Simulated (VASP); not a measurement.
# NbRh (P4/mmm) in VASP: notebook

The runs below take NbRh through single point, with PBEsol+D3(BJ).

All numbers are computed with VASP 6.6.1; they aren't measurements. Logs are shortened: lines on timing, memory, paths and dates and some standing lists are left out, and cuts for length are marked.

### 1 The cell of the first run

The structure is tetragonal, space group P4/mmm (No. 123). The conventional cell has a = 2.861 Å, b = 2.861 Å, c = 3.834 Å, α = 90.00°, β = 90.00°, γ = 90.00°. Nb (site symmetry 4/mmm) has 8 Rh at 2.79 Å and 4 Nb at 2.86 Å within 3.7 Å. Within 3.7 Å of Rh (site symmetry 4/mmm) lie 8 Nb at 2.79 Å and 4 Rh at 2.86 Å.

### 2 Single point, PBEsol+D3(BJ)

File INCAR:

```
PREC = Accurate ; ENCUT = 520
EDIFF = 1E-6 ; ISMEAR = -1
SIGMA = 0.15 ; LREAL = F
LASPH = T ; NELM = 60
ALGO = Normal ; ISIF = 2
LWAVE = F ; LCHARG = F
GGA = PS ; IVDW = 12
NBANDS = 21
```

File KPOINTS:

```
Automatic mesh
0
Gamma
  8 8 6
```

File POSCAR:

```
NbRh
1.0
    2.8608217406      0.0000000000      0.0000000000
    0.0000000000      2.8608217406      0.0000000000
    0.0000000000      0.0000000000      3.8342259007
Nb Rh
1 1
Direct
    0.0000000000      0.0000000000      0.0000000000
    0.5000000000      0.5000000000      0.5000000000
```

Potentials or basis: VASP PAW PBE potentials, release 64 (Nb_sv, Rh_pv).

Started as:

```console
$ cat potpaw_PBE.64/Nb_sv/POTCAR potpaw_PBE.64/Rh_pv/POTCAR > POTCAR
$ mpirun -np 1 vasp_std > vasp.out
```

OUTCAR:

```text
PREC = Accurate
   ENCUT = 520
   EDIFF = 1E-6
   ISMEAR = -1
   LREAL = F
   LASPH = T
   NELM = 60
   ISIF = 2
   GGA = PS
   IVDW = 12
 IVDW          = 12

 ion  position               nearest neighbor table
   1  0.000  0.000  0.000-   2 2.79   2 2.79   2 2.79   2 2.79   2 2.79   2 2.79   2 2.79   2 2.79

   2  0.500  0.500  0.500-   1 2.79   1 2.79   1 2.79   1 2.79   1 2.79   1 2.79   1 2.79   1 2.79

  LATTYP: Found a simple tetragonal cell.
 ALAT       =     2.8608217406
 C/A-ratio  =     1.3402533427

  Lattice vectors:

 A1 = (   2.8608217406,   0.0000000000,   0.0000000000)
 A2 = (   0.0000000000,   2.8608217406,   0.0000000000)
 A3 = (   0.0000000000,   0.0000000000,   3.8342259007)

Analysis of symmetry for initial positions (statically):
=====================================================================
 Subroutine PRICEL returns:
 Original cell was already a primitive cell.

 Routine SETGRP: Setting up the symmetry group for a
 simple tetragonal supercell.

 Subroutine GETGRP returns: Found 16 space group operations
 (whereof 16 operations were pure point group operations)
 out of a pool of 16 trial point group operations.

The static configuration has the point symmetry D_4h.

Analysis of symmetry for dynamics (positions and initial velocities):
=====================================================================
 Subroutine PRICEL returns:
 Original cell was already a primitive cell.

 Routine SETGRP: Setting up the symmetry group for a
 simple tetragonal supercell.

 Subroutine GETGRP returns: Found 16 space group operations
 (whereof 16 operations were pure point group operations)
 out of a pool of 16 trial point group operations.

The dynamic configuration has the point symmetry D_4h.

 Subroutine INISYM returns: Found 16 space group operations
 (whereof 16 operations are pure point group operations),
 and found     1 'primitive' translations

----------------------------------------------------------------------------------------

                                     Primitive cell

  volume of cell :      31.3805

  direct lattice vectors                    reciprocal lattice vectors
     2.860821741  0.000000000  0.000000000     0.349549916  0.000000000  0.000000000
     0.000000000  2.860821741  0.000000000     0.000000000  0.349549916  0.000000000
     0.000000000  0.000000000  3.834225901     0.000000000  0.000000000  0.260808838

  length of vectors
     2.860821741  2.860821741  3.834225901     0.349549916  0.349549916  0.260808838

  position of ions in fractional coordinates (direct lattice)
[... 78 lines left out ...]
   NELM   =     60;   NELMIN=  2; NELMDL= -5     # of ELM steps
   EDIFF  = 0.1E-05   stopping-criterion for ELM
   LREAL  =      F    real-space projection
   EDIFFG = 0.1E-04   stopping-criterion for IOM
   NSW    =      0    number of steps for IOM
   IBRION =     -1    ionic relax: 0-MD 1-quasi-New 2-CG
   NFREE  =      0    steps in history (QN), initial steepest desc. (CG)
   ISIF   =      2    stress and relaxation
   ISYM   =      2    0-nonsym 1-usesym 2-fastsym
   POTIM  = 0.5000    time-step for ionic-motion
   TEBEG  =    0.0;   TEEND  =   0.0 temperature during run
   PSTRESS=    0.0 pullay stress
   NELECT =      28.0000    total number of electrons
   NUPDOWN=      -1.0000    fix difference up-down
   EMIN   =  10.00;   EMAX   =-10.00  energy-range for DOS
   EFERMI =   0.00;   METHOD = LEGACY
   ISMEAR =    -1;   SIGMA  =   0.15  broadening in eV -4-tet -1-fermi 0-gaus
   EFERMI_NEDOS =   21; number of points for ismear=-14 and -15
   IALGO  =     38    algorithm
   IMIX   =      4    mixing-type and parameters
     AMIX     =   0.40;   BMIX     =  1.00
     AMIX_MAG =   1.60;   BMIX_MAG =  1.00
  volume/ion in A,a.u.               =      15.69       105.88
  Fermi-wavevector in a.u.,A,eV,Ry     =   1.576066  2.978333 33.796656  2.483984
  Thomas-Fermi vector in A             =   2.676955
   LORBIT       =      0    0 simple, 1 ext, 2 COOP (PROOUT), +10 PAW based schemes
   GGA     = PS    functional components
   LHFCALC =     F    Hartree Fock is set to
   AEXX    =    0.0000 exact exchange contribution
   IVDW    =    12    specifies the selected vdW correction
   LEPSILON=     F    determine dielectric tensor
   LRPA    =     F    only Hartree local field effects (RPA)
 non-spin polarized calculation
  energy-cutoff  :      520.00
  volume of cell :       31.38
 maximum number of plane-waves:       860
 NGX is ok and might be reduce to    24
   NGX = 11   NGY = 11   NGZ = 15

 number of electron      28.0000002 magnetization

 Free energy of the ion-electron system (eV)
  ---------------------------------------------------
  ext. energy  EPLUGINS =         0.00000000
  ---------------------------------------------------
  free energy    TOTEN  =       -19.99995691 eV

  energy without entropy =      -19.87010868  energy(sigma->0) =      -19.93503279

 E-fermi :  11.6753     XC(G=0): -13.3910

 val. band max:       11.6438384623   @ k =   0.3750   0.1250   0.1667
 cond. band min:      11.6952148385   @ k =   0.3750   0.1250   0.0000
 fundamental gap:      0.0513763762
 Fermi energy:        11.6752613346

 k-point     1 :       0.0000    0.0000    0.0000
  band No.  band energies     occupation
      1     -43.1415      2.00000
      2     -34.7250      2.00000
      3     -34.5190      2.00000
      4     -34.5190      2.00000
      5     -19.2297      2.00000
      6     -18.7168      2.00000
[... 565 lines left out ...]
     20      22.8321      0.00000
     21      24.0776      0.00000

 [... further k-points ...]

------------------------ aborting loop because EDIFF is reached ----------------------------------------

 Edisp (eV)   -1.37411

 E8    (eV) :    -0.9544

  FORCE on cell =-STRESS in cart. coord.  units (eV):
  Direction    XX          YY          ZZ          XY          YZ          ZX
  --------------------------------------------------------------------------------------
  -------------------------------------------------------------------------------------
  Total      -2.48806    -2.48806    -2.32773     0.00000    -0.00000     0.00000
  in kB    -127.03193  -127.03193  -118.84584     0.00000    -0.00000     0.00000
  external pressure =     -124.30 kB  Pullay stress =        0.00 kB

 VOLUME and BASIS-vectors are now :
 -----------------------------------------------------------------------------
  energy-cutoff  :      520.00
  volume of cell :       31.38
      direct lattice vectors                 reciprocal lattice vectors
     2.860821741  0.000000000  0.000000000     0.349549916  0.000000000  0.000000000
     0.000000000  2.860821741  0.000000000     0.000000000  0.349549916  0.000000000
     0.000000000  0.000000000  3.834225901     0.000000000  0.000000000  0.260808838

 POSITION                                       TOTAL-FORCE (eV/Angst)
 -----------------------------------------------------------------------------------
      0.00000      0.00000      0.00000         0.000000      0.000000      0.000000
      1.43041      1.43041      1.91711         0.000000      0.000000      0.000000
 -----------------------------------------------------------------------------------
    total drift:                                0.000000      0.000000     -0.000000

  FREE ENERGIE OF THE ION-ELECTRON SYSTEM (eV)
  ---------------------------------------------------
  free  energy   TOTEN  =       -21.3740670134 eV

  energy  without entropy=      -21.2442187842  energy(sigma->0) =      -21.30914290
```

Wall time 33 s (1 thread of Intel Xeon 6975P-C, shared host); peak memory 0.18 GiB.

Results:

| Quantity | Value |
| --- | --- |
| Free energy | -21.3741 eV |
| Pressure | -12.4 GPa |
| Band gap on the k mesh | zero (band 14 reaches 14.93 eV, above the bottom of band 15 at 10.38 eV) |
| Dispersion energy per atom | -0.687 eV |

Caveat: three body term missing; the PAW data sets were made with another functional, which shifts forces and pressure a little; pairwise dispersion overbinds metals, which lowers pressure and volume.

[end of part 1 of 2]
